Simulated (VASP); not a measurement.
Write the native input for VASP 6.6.1 that does the following.

```
Task                   : work function
Functional             : PBE
Potentials or basis    : VASP PAW PBE potentials, release 64 (Ti_sv, I)
Cutoff                 : 520 eV
k mesh                 : 4 × 4 × 1
Occupations            : gaussian, width 0.05 eV
Spin                   : no spin polarisation
Dipole correction      : yes
Further INCAR settings : ALGO = Normal; EDIFF = 1e-06
```

The structure of TiI2 lies in POSCAR:

```
TiI2
1.0
    6.5102000000      0.0000000000      0.0000000000
    0.0000000000      7.1416012888      0.0000000000
    0.0000000000      0.0000000000     21.1848081398
Ti I
4 8
Direct
    0.0000000000      0.5000000000      0.3540272799
    0.5000000000      0.5000000000      0.3540272799
    0.0000000000      0.0000000000      0.6459727201
    0.5000000000      0.0000000000      0.6459727201
    0.7500000000      0.8170500000      0.3540272799
    0.2500000000      0.1829500000      0.3540272799
    0.7500000000      0.3414750000      0.4465885817
    0.2500000000      0.6585250000      0.4465885817
    0.2500000000      0.1585250000      0.5534114183
    0.7500000000      0.8414750000      0.5534114183
    0.7500000000      0.3170500000      0.6459727201
    0.2500000000      0.6829500000      0.6459727201
```

The cell isn't the ideal one: the (1 0 0) slab of TiI3, cut from the database cell, not relaxed.

The input as run:

INCAR

```
PREC = Accurate
ENCUT = 520
EDIFF = 1E-6
ISMEAR = 0
SIGMA = 0.05
LREAL = False
LASPH = True
NELM = 80
ALGO = Normal
ISIF = 2
LWAVE = False
LCHARG = True
LDIPOL = True
IDIPOL = 3
DIPOL = 0.5 0.5 0.500
GGA = PE
LELF = True
LVHAR = True
LVACPOTAV = True
```

KPOINTS

```
Automatic mesh
0
Gamma
  4 4 1
```

Potentials or basis: VASP PAW PBE potentials, release 64 (Ti_sv, I).

Command:

```bash
$ cat potpaw_PBE.64/Ti_sv/POTCAR potpaw_PBE.64/I/POTCAR > POTCAR
$ mpirun -np 1 vasp_std > vasp.out
```

Results of the run:

| Property | Result |
| --- | --- |
| Largest force | 1.047 eV/Å |
| Band gap on the k mesh | none (metal or under the smearing width) |
| Work function of the upper face | 3.40 eV |
| Work function of the lower face | 3.40 eV |

Caveat: semilocal functionals often make such compounds metallic where correlation or magnetic order opens a gap, which also shifts bond lengths.

It took 13 min on 1 thread of Intel(R) Xeon(R) Platinum 8488C (Sapphire Rapids), on a shared host, peak memory 1 GiB.
